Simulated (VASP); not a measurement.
LuC2:

```
Lu C
1.0
    -1.82425    2.39748    2.49469
     1.82425   -2.39748    2.49469
     1.82425    2.39748   -2.49469
Lu C
1 2
Cartesian
  0.0000 0.0000 0.0000
  0.0000 0.6723 2.4947
  1.8242 1.7252 0.0000
```

The cell comes from a database or a generator and needn't be the stable form of this composition.

The cell isn't the ideal one: volume scaled by 1.08.

```yaml
Program: VASP 6.6.1
Task: relaxation of cell and atoms
Functional: optB88-vdW
Potentials_or_basis: VASP PAW PBE potentials, release 64 (Lu_3, C), 4f in core
Cutoff: 600 eV
k_mesh: 9 × 9 × 9
Occupations: gaussian, width 0.05 eV
Spin: no spin polarisation
```

At the start: pressure -11.5 GPa; volume 14.55 Å³/atom.

Task: How do energy, volume and symmetry change on relaxing?

Result: Over 9 steps the energy falls by 46.8 meV/atom and the volume is 13.39 Å³/atom (-7.9 %); space group Immm (No. 71, to 0.05 Å).

The path:
```tsv
step	energy change (eV)	largest force (eV/Å)	pressure (GPa)	volume (Å³)
1	0.0000	1.7609	-11.45	43.64
2	2.2177	25.9780	45.36	37.37
3	-0.0987	0.6015	-4.97	42.23
4	-0.0992	0.7439	-4.65	42.17
5	-0.0994	0.8629	-4.37	42.13
6	-0.1286	0.7106	1.93	39.32
7	-0.1402	0.1690	-0.50	40.26
8	-0.1353	0.6986	2.08	39.84
9	-0.1405	0.0025	-0.01	40.18
```

Final structure:
```yaml
crystal:
  lattice:
    - [-1.77834, 2.31878, 2.43576]
    - [1.77834, -2.31878, 2.43576]
    - [1.77834, 2.31878, -2.43576]
  atoms:
    - { symbol: Lu, position: [0.00000, 0.00000, 0.00000] }
    - { symbol: C, position: [0.64035, 0.50000, 0.14035] }
    - { symbol: C, position: [0.35965, 0.50000, 0.85965] }
```

Caveat: the PAW data sets were made with another functional, which shifts forces and pressure a little.

Time and hardware: the optB88-vdW cell relaxation behind this (3 atoms in its input) took 10 min on one MPI rank of Intel Xeon Platinum 8488C (Sapphire Rapids). The host was shared with other jobs, which can slow a run.
